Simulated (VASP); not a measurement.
# TiAs (P6_3/mmc) in VASP: single point with r2SCAN

Aim: the single point of TiAs with r2SCAN.

Everything below comes from runs of VASP 6.6.1. Logs are shortened: lines on timing, memory, paths and dates and some standing lists are left out, and cuts for length are marked.

## 1. The cell of the first run

Symmetry: P6_3/mmc, No. 194, hexagonal system. The conventional cell has a = 3.616 Å, b = 3.616 Å, c = 5.950 Å, α = 90.00°, β = 90.00°, γ = 120.00°. Within 3.4 Å of Ti (site symmetry -3m) lie 6 As at 2.56 Å and 2 Ti at 2.97 Å. Within 3.4 Å of As (site symmetry -6m2) lie 6 Ti at 2.56 Å.

## 2. Single point, r2SCAN (equal strain along all axes, cell held: -1.5 %)

Contents of POSCAR:

```
TiAs
1.0
    3.6155196011      0.0000000000      0.0000000000
   -1.8077598005      3.1311318224      0.0000000000
    0.0000000000      0.0000000000      5.9496686050
Ti As
2 2
Direct
    0.0000000000      0.0000000000      0.5000000000
    0.0000000000      0.0000000000      0.0000000000
    0.6666666667      0.3333333333      0.7500000000
    0.3333333333      0.6666666667      0.2500000000
```

Contents of INCAR.step1:

```
SYSTEM = TiAs
PREC = Accurate ; ENCUT = 520
ISMEAR = 0 ; SIGMA = 0.1
LREAL = .False. ; LASPH = .True.
NELM = 80 ; NBANDS = 25
GGA = PE ; ALGO = Normal
EDIFF = 1E-4 ; LWAVE = .True.
LCHARG = .False.
```

Contents of INCAR.step2:

```
SYSTEM = TiAs
PREC = Accurate ; ENCUT = 520
EDIFF = 1E-6 ; ISMEAR = 0
SIGMA = 0.1 ; LREAL = .False.
LASPH = .True. ; NELM = 80
ALGO = Normal ; ISIF = 2
LWAVE = .False. ; LCHARG = .False.
METAGGA = R2SCAN ; LMIXTAU = .True.
NBANDS = 25 ; ISTART = 1
```

Contents of KPOINTS:

```
regular mesh
0
Gamma
  18 18 10
  0 0 0
```

Potentials or basis: VASP PAW PBE potentials, release 64 (Ti_sv, As).

Command:

```sh
> cat potpaw_PBE.64/Ti_sv/POTCAR potpaw_PBE.64/As/POTCAR > POTCAR
> cp INCAR.step1 INCAR
> mpirun -np 1 vasp_std > vasp.out
> cp INCAR.step2 INCAR
> mpirun -np 1 vasp_std > vasp.out
```

OUTCAR:

```text
SYSTEM = TiAs
   PREC = Accurate
   ENCUT = 520
   EDIFF = 1E-6
   ISMEAR = 0
   LREAL = .False.
   LASPH = .True.
   NELM = 80
   ISIF = 2
   METAGGA = R2SCAN
   ISTART = 1

 ion  position               nearest neighbor table
   1  0.000  0.000  0.500-   3 2.56   4 2.56   4 2.56   3 2.56   3 2.56   4 2.56
   2  0.000  0.000  0.000-   3 2.56   4 2.56   4 2.56   3 2.56   3 2.56   4 2.56
   3  0.667  0.333  0.750-   1 2.56   2 2.56   1 2.56   2 2.56   1 2.56   2 2.56
   4  0.333  0.667  0.250-   1 2.56   2 2.56   1 2.56   2 2.56   1 2.56   2 2.56

  LATTYP: Found a hexagonal cell.
 ALAT       =     3.6155196011
 C/A-ratio  =     1.6455915778

  Lattice vectors:

 A1 = (   3.6155196011,   0.0000000000,   0.0000000000)
 A2 = (  -1.8077598005,   3.1311318224,   0.0000000000)
 A3 = (   0.0000000000,   0.0000000000,   5.9496686050)

Analysis of symmetry for initial positions (statically):
=====================================================================
 Subroutine PRICEL returns:
 Original cell was already a primitive cell.

 Routine SETGRP: Setting up the symmetry group for a
 hexagonal supercell.

 Subroutine GETGRP returns: Found 24 space group operations
 (whereof 12 operations were pure point group operations)
 out of a pool of 24 trial point group operations.

The static configuration has the point symmetry D_3d.
 The point group associated with its full space group is D_6h.

Analysis of symmetry for dynamics (positions and initial velocities):
=====================================================================
 Subroutine PRICEL returns:
 Original cell was already a primitive cell.

 Routine SETGRP: Setting up the symmetry group for a
 hexagonal supercell.

 Subroutine GETGRP returns: Found 24 space group operations
 (whereof 12 operations were pure point group operations)
 out of a pool of 24 trial point group operations.

The dynamic configuration has the point symmetry D_3d.
 The point group associated with its full space group is D_6h.

 Subroutine INISYM returns: Found 24 space group operations
 (whereof 12 operations are pure point group operations),
 and found     1 'primitive' translations

----------------------------------------------------------------------------------------

                                     Primitive cell

  volume of cell :      67.3542

  direct lattice vectors                    reciprocal lattice vectors
     3.615519601  0.000000000  0.000000000     0.276585418  0.159686666  0.000000000
    -1.807759800  3.131131822  0.000000000     0.000000000  0.319373331  0.000000000
     0.000000000  0.000000000  5.949668605     0.000000000  0.000000000  0.168076588

  length of vectors
     3.615519601  3.615519601  5.949668605     0.319373331  0.319373331  0.168076588

  position of ions in fractional coordinates (direct lattice)
     0.000000000  0.000000000  0.500000000
     0.000000000  0.000000000  0.000000000
     0.666666667  0.333333333  0.750000000
     0.333333333  0.666666667  0.250000000

  ion indices of the primitive-cell ions
   primitive index   ion index
                 1           1
                 2           2
                 3           3
                 4           4

----------------------------------------------------------------------------------------

 KPOINTS: regular mesh

Automatic generation of k-mesh.
 Grid dimensions read from file:
 generate k-points for:   18   18   10

 Generating k-lattice:

  Cartesian coordinates                     Fractional coordinates (reciprocal lattice)
     0.015365857  0.008871481  0.000000000     0.055555556 -0.000000000  0.000000000
     0.000000000  0.017742963  0.000000000     0.000000000  0.055555556  0.000000000
     0.000000000  0.000000000  0.016807659     0.000000000  0.000000000  0.100000000

  Length of vectors
     0.017742963  0.017742963  0.016807659

  Shift w.r.t. Gamma in fractional coordinates (k-lattice)
     0.000000000  0.000000000  0.000000000

 Subroutine IBZKPT returns following result:
 ===========================================

 Found    222 irreducible k-points:

 Following reciprocal coordinates:
            Coordinates               Weight
  0.000000  0.000000  0.000000      1.000000
  0.055556  0.000000  0.000000      6.000000
  0.111111  0.000000  0.000000      6.000000
  0.166667  0.000000  0.000000      6.000000
  0.222222  0.000000  0.000000      6.000000
  0.277778  0.000000  0.000000      6.000000
[... 16 lines left out ...]
  0.333333  0.111111  0.000000     12.000000
  0.388889  0.111111  0.000000     12.000000
 [... further k-points ...]
   k-points           NKPTS =    222   k-points in BZ     NKDIM =    222   number of bands    NBANDS=     25
   number of dos      NEDOS =    301   number of ions     NIONS =      4
   total plane-waves  NPLWV =  37632
   dimension x,y,z NGX =    28 NGY =   28 NGZ =   48
   dimension x,y,z NGXF=    56 NGYF=   56 NGZF=   96
   ions per type =               2   2
   NGX,Y,Z   is equivalent  to a cutoff of  12.87, 12.87, 13.41 a.u.
   NGXF,Y,Z  is equivalent  to a cutoff of  25.75, 25.75, 26.82 a.u.
 SYSTEM =  TiAs
   PREC   = accura    normal or accurate (medium, high low for compatibility)
   ISTART =      1    job   : 0-new  1-cont  2-samecut
   ICHARG =      0    charge: 1-file 2-atom 10-const
   ISPIN  =      1    spin polarized calculation?
   LNONCOLLINEAR =      F non collinear calculations
   LSORBIT =      F    spin-orbit coupling
   LASPH  =      T    aspherical Exc in radial PAW
   ENCUT  =  520.0 eV  38.22 Ry    6.18 a.u.   6.72  6.72 11.06*2*pi/ulx,y,z
   NELM   =     80;   NELMIN=  2; NELMDL=  0     # of ELM steps
   EDIFF  = 0.1E-05   stopping-criterion for ELM
   LREAL  =      F    real-space projection
   EDIFFG = 0.1E-04   stopping-criterion for IOM
   NSW    =      0    number of steps for IOM
   IBRION =     -1    ionic relax: 0-MD 1-quasi-New 2-CG
   NFREE  =      0    steps in history (QN), initial steepest desc. (CG)
   ISIF   =      2    stress and relaxation
   ISYM   =      2    0-nonsym 1-usesym 2-fastsym
   POTIM  = 0.5000    time-step for ionic-motion
   TEBEG  =    0.0;   TEEND  =   0.0 temperature during run
   PSTRESS=    0.0 pullay stress
   NELECT =      34.0000    total number of electrons
   NUPDOWN=      -1.0000    fix difference up-down
   EMIN   =  10.00;   EMAX   =-10.00  energy-range for DOS
   EFERMI =   0.00;   METHOD = LEGACY
   ISMEAR =     0;   SIGMA  =   0.10  broadening in eV -4-tet -1-fermi 0-gaus
   EFERMI_NEDOS =   21; number of points for ismear=-14 and -15
   IALGO  =     38    algorithm
   IMIX   =      4    mixing-type and parameters
     AMIX     =   0.40;   BMIX     =  1.00
     AMIX_MAG =   1.60;   BMIX_MAG =  1.00
  volume/ion in A,a.u.               =      16.84       113.63
  Fermi-wavevector in a.u.,A,eV,Ry     =   1.303505  2.463268 23.118019  1.699126
  Thomas-Fermi vector in A             =   2.434503
   LORBIT       =      0    0 simple, 1 ext, 2 COOP (PROOUT), +10 PAW based schemes
   METAGGA = R2SCAN    functional components
   LHFCALC =     F    Hartree Fock is set to
   AEXX    =    0.0000 exact exchange contribution
   IVDW    =     0    specifies the selected vdW correction
   LEPSILON=     F    determine dielectric tensor
   LRPA    =     F    only Hartree local field effects (RPA)
 non-spin polarized calculation
 Gauss-broadening in eV      SIGMA  =   0.10
  energy-cutoff  :      520.00
  volume of cell :       67.35
 maximum number of plane-waves:      1838
 NGX is ok and might be reduce to    28
   NGX = 13   NGY = 13   NGZ = 23

 number of electron      33.9999992 magnetization

 Free energy of the ion-electron system (eV)
  ---------------------------------------------------
  ext. energy  EPLUGINS =         0.00000000
  ---------------------------------------------------
  free energy    TOTEN  =       -59.49561186 eV

  energy without entropy =      -59.47895857  energy(sigma->0) =      -59.48728522

 E-fermi :   8.2642     XC(G=0): -11.9724

 val. band max:        8.2628613369   @ k =   0.2778   0.2778   0.0000
 cond. band min:       8.2673732676   @ k =   0.1111   0.0556   0.2000
 fundamental gap:      0.0045119306
 Fermi energy:         8.2641745783

 k-point     1 :       0.0000    0.0000    0.0000
  band No.  band energies     occupation
      1     -51.4962      2.00000
      2     -51.4612      2.00000
      3     -26.7792      2.00000
      4     -26.7755      2.00000
      5     -26.7754      2.00000
      6     -26.7384      2.00000
[... 17 lines left out ...]
     24      11.5969      0.00000
     25      13.0244      0.00000

 k-point     2 :       0.0556    0.0000    0.0000
  band No.  band energies     occupation
      1     -51.4960      2.00000
      2     -51.4610      2.00000
      3     -26.7785      2.00000
      4     -26.7780      2.00000
      5     -26.7761      2.00000
      6     -26.7406      2.00000
[... 17 lines left out ...]
     24      11.5887      0.00000
     25      12.9361      0.00000

 k-point     3 :       0.1111    0.0000    0.0000
  band No.  band energies     occupation
      1     -51.4954      2.00000
      2     -51.4605      2.00000
      3     -26.7857      2.00000
      4     -26.7778      2.00000
      5     -26.7764      2.00000
      6     -26.7468      2.00000
[... 17 lines left out ...]
     24      11.5629      0.00000
     25      12.6556      0.00000

 k-point     4 :       0.1667    0.0000    0.0000
  band No.  band energies     occupation
      1     -51.4945      2.00000
      2     -51.4597      2.00000
      3     -26.7972      2.00000
      4     -26.7805      2.00000
      5     -26.7732      2.00000
      6     -26.7562      2.00000
[... 17 lines left out ...]
     24      11.5241      0.00000
     25      12.2326      0.00000

 k-point     5 :       0.2222    0.0000    0.0000
  band No.  band energies     occupation
      1     -51.4934      2.00000
      2     -51.4587      2.00000
      3     -26.8114      2.00000
      4     -26.7839      2.00000
      5     -26.7693      2.00000
      6     -26.7678      2.00000
[... 17 lines left out ...]
     24      11.7598      0.00000
     25      11.8025      0.00000

 k-point     6 :       0.2778    0.0000    0.0000
  band No.  band energies     occupation
      1     -51.4923      2.00000
      2     -51.4576      2.00000
      3     -26.8265      2.00000
      4     -26.7874      2.00000
      5     -26.7801      2.00000
      6     -26.7651      2.00000
[... 17 lines left out ...]
     24      11.4847      0.00000
     25      12.3043      0.00000
[... 393 lines left out ...]
 k-point    21 :       0.2222    0.1111    0.0000
  band No.  band energies     occupation
      1     -51.4919      2.00000
      2     -51.4573      2.00000
      3     -26.8280      2.00000
      4     -26.7916      2.00000
      5     -26.7813      2.00000
      6     -26.7638      2.00000
[... 17 lines left out ...]
     24      11.6284      0.00000
     25      12.3527      0.00000

 k-point    22 :       0.2778    0.1111    0.0000
  band No.  band energies     occupation
      1     -51.4909      2.00000
      2     -51.4563      2.00000
      3     -26.8402      2.00000
      4     -26.7958      2.00000
      5     -26.7912      2.00000
      6     -26.7601      2.00000
[... 17 lines left out ...]
     24      11.4684      0.00000
     25      12.6130      0.00000

 k-point    23 :       0.3333    0.1111    0.0000
  band No.  band energies     occupation
      1     -51.4901      2.00000
      2     -51.4556      2.00000
      3     -26.8501      2.00000
      4     -26.7993      2.00000
      5     -26.7992      2.00000
      6     -26.7571      2.00000
[... 17 lines left out ...]
     24      11.5055      0.00000
     25      12.6793      0.00000

 k-point    24 :       0.3889    0.1111    0.0000
  band No.  band energies     occupation
      1     -51.4895      2.00000
      2     -51.4551      2.00000
      3     -26.8565      2.00000
      4     -26.8046      2.00000
      5     -26.8015      2.00000
      6     -26.7586      2.00000
[... 17 lines left out ...]
     24      11.6443      0.00000
     25      12.6784      0.00000

 [... further k-points ...]
[... 5 lines left out ...]
  --------------------------------------------------------------------------------------
  -------------------------------------------------------------------------------------
  Total        2.6474172      2.6474172      3.1870610      0.0000000      0.0000000     -0.0000000
  in kB       62.9749907     62.9749907     75.8116778      0.0000000      0.0000000     -0.0000000
  external PRESSURE =      67.2538864 kB  Pullay stress =       0.0000000 kB

 VOLUME and BASIS-vectors are now :
 -----------------------------------------------------------------------------
  energy-cutoff  :      520.00
  volume of cell :       67.35
      direct lattice vectors                 reciprocal lattice vectors
     3.615519601  0.000000000  0.000000000     0.276585418  0.159686666  0.000000000
    -1.807759800  3.131131822  0.000000000     0.000000000  0.319373331  0.000000000
     0.000000000  0.000000000  5.949668605     0.000000000  0.000000000  0.168076588

 POSITION                                       TOTAL-FORCE (eV/Angst)
 -----------------------------------------------------------------------------------
      0.00000      0.00000      2.97483        -0.000000      0.000000     -0.000000
      0.00000      0.00000      0.00000        -0.000000      0.000000     -0.000000
      1.80776      1.04371      4.46225        -0.000000      0.000000      0.000000
     -0.00000      2.08742      1.48742         0.000000     -0.000000      0.000000
 -----------------------------------------------------------------------------------
    total drift:                               -0.000000      0.000000      0.000000

  FREE ENERGIE OF THE ION-ELECTRON SYSTEM (eV)
  ---------------------------------------------------
  free  energy   TOTEN  =       -59.4956118611 eV

  energy  without entropy=      -59.4789585741  energy(sigma->0) =      -59.48728522
```

Wall time 19 min (1 thread of Intel Xeon 6975P-C, shared host); peak memory 0.44 GiB.

Results:

```yaml
Free_energy: -59.4956 eV
Pressure: 6.7 GPa
Band_gap_on_the_k_mesh: zero (band 17 reaches 8.75 eV, above the bottom of band 18 at 7.86 eV)
```

Caveat: the cell differs from its parent crystal (equal strain along all axes, cell held: -1.5 %); the PAW data sets were made with another functional, which shifts forces and pressure a little.
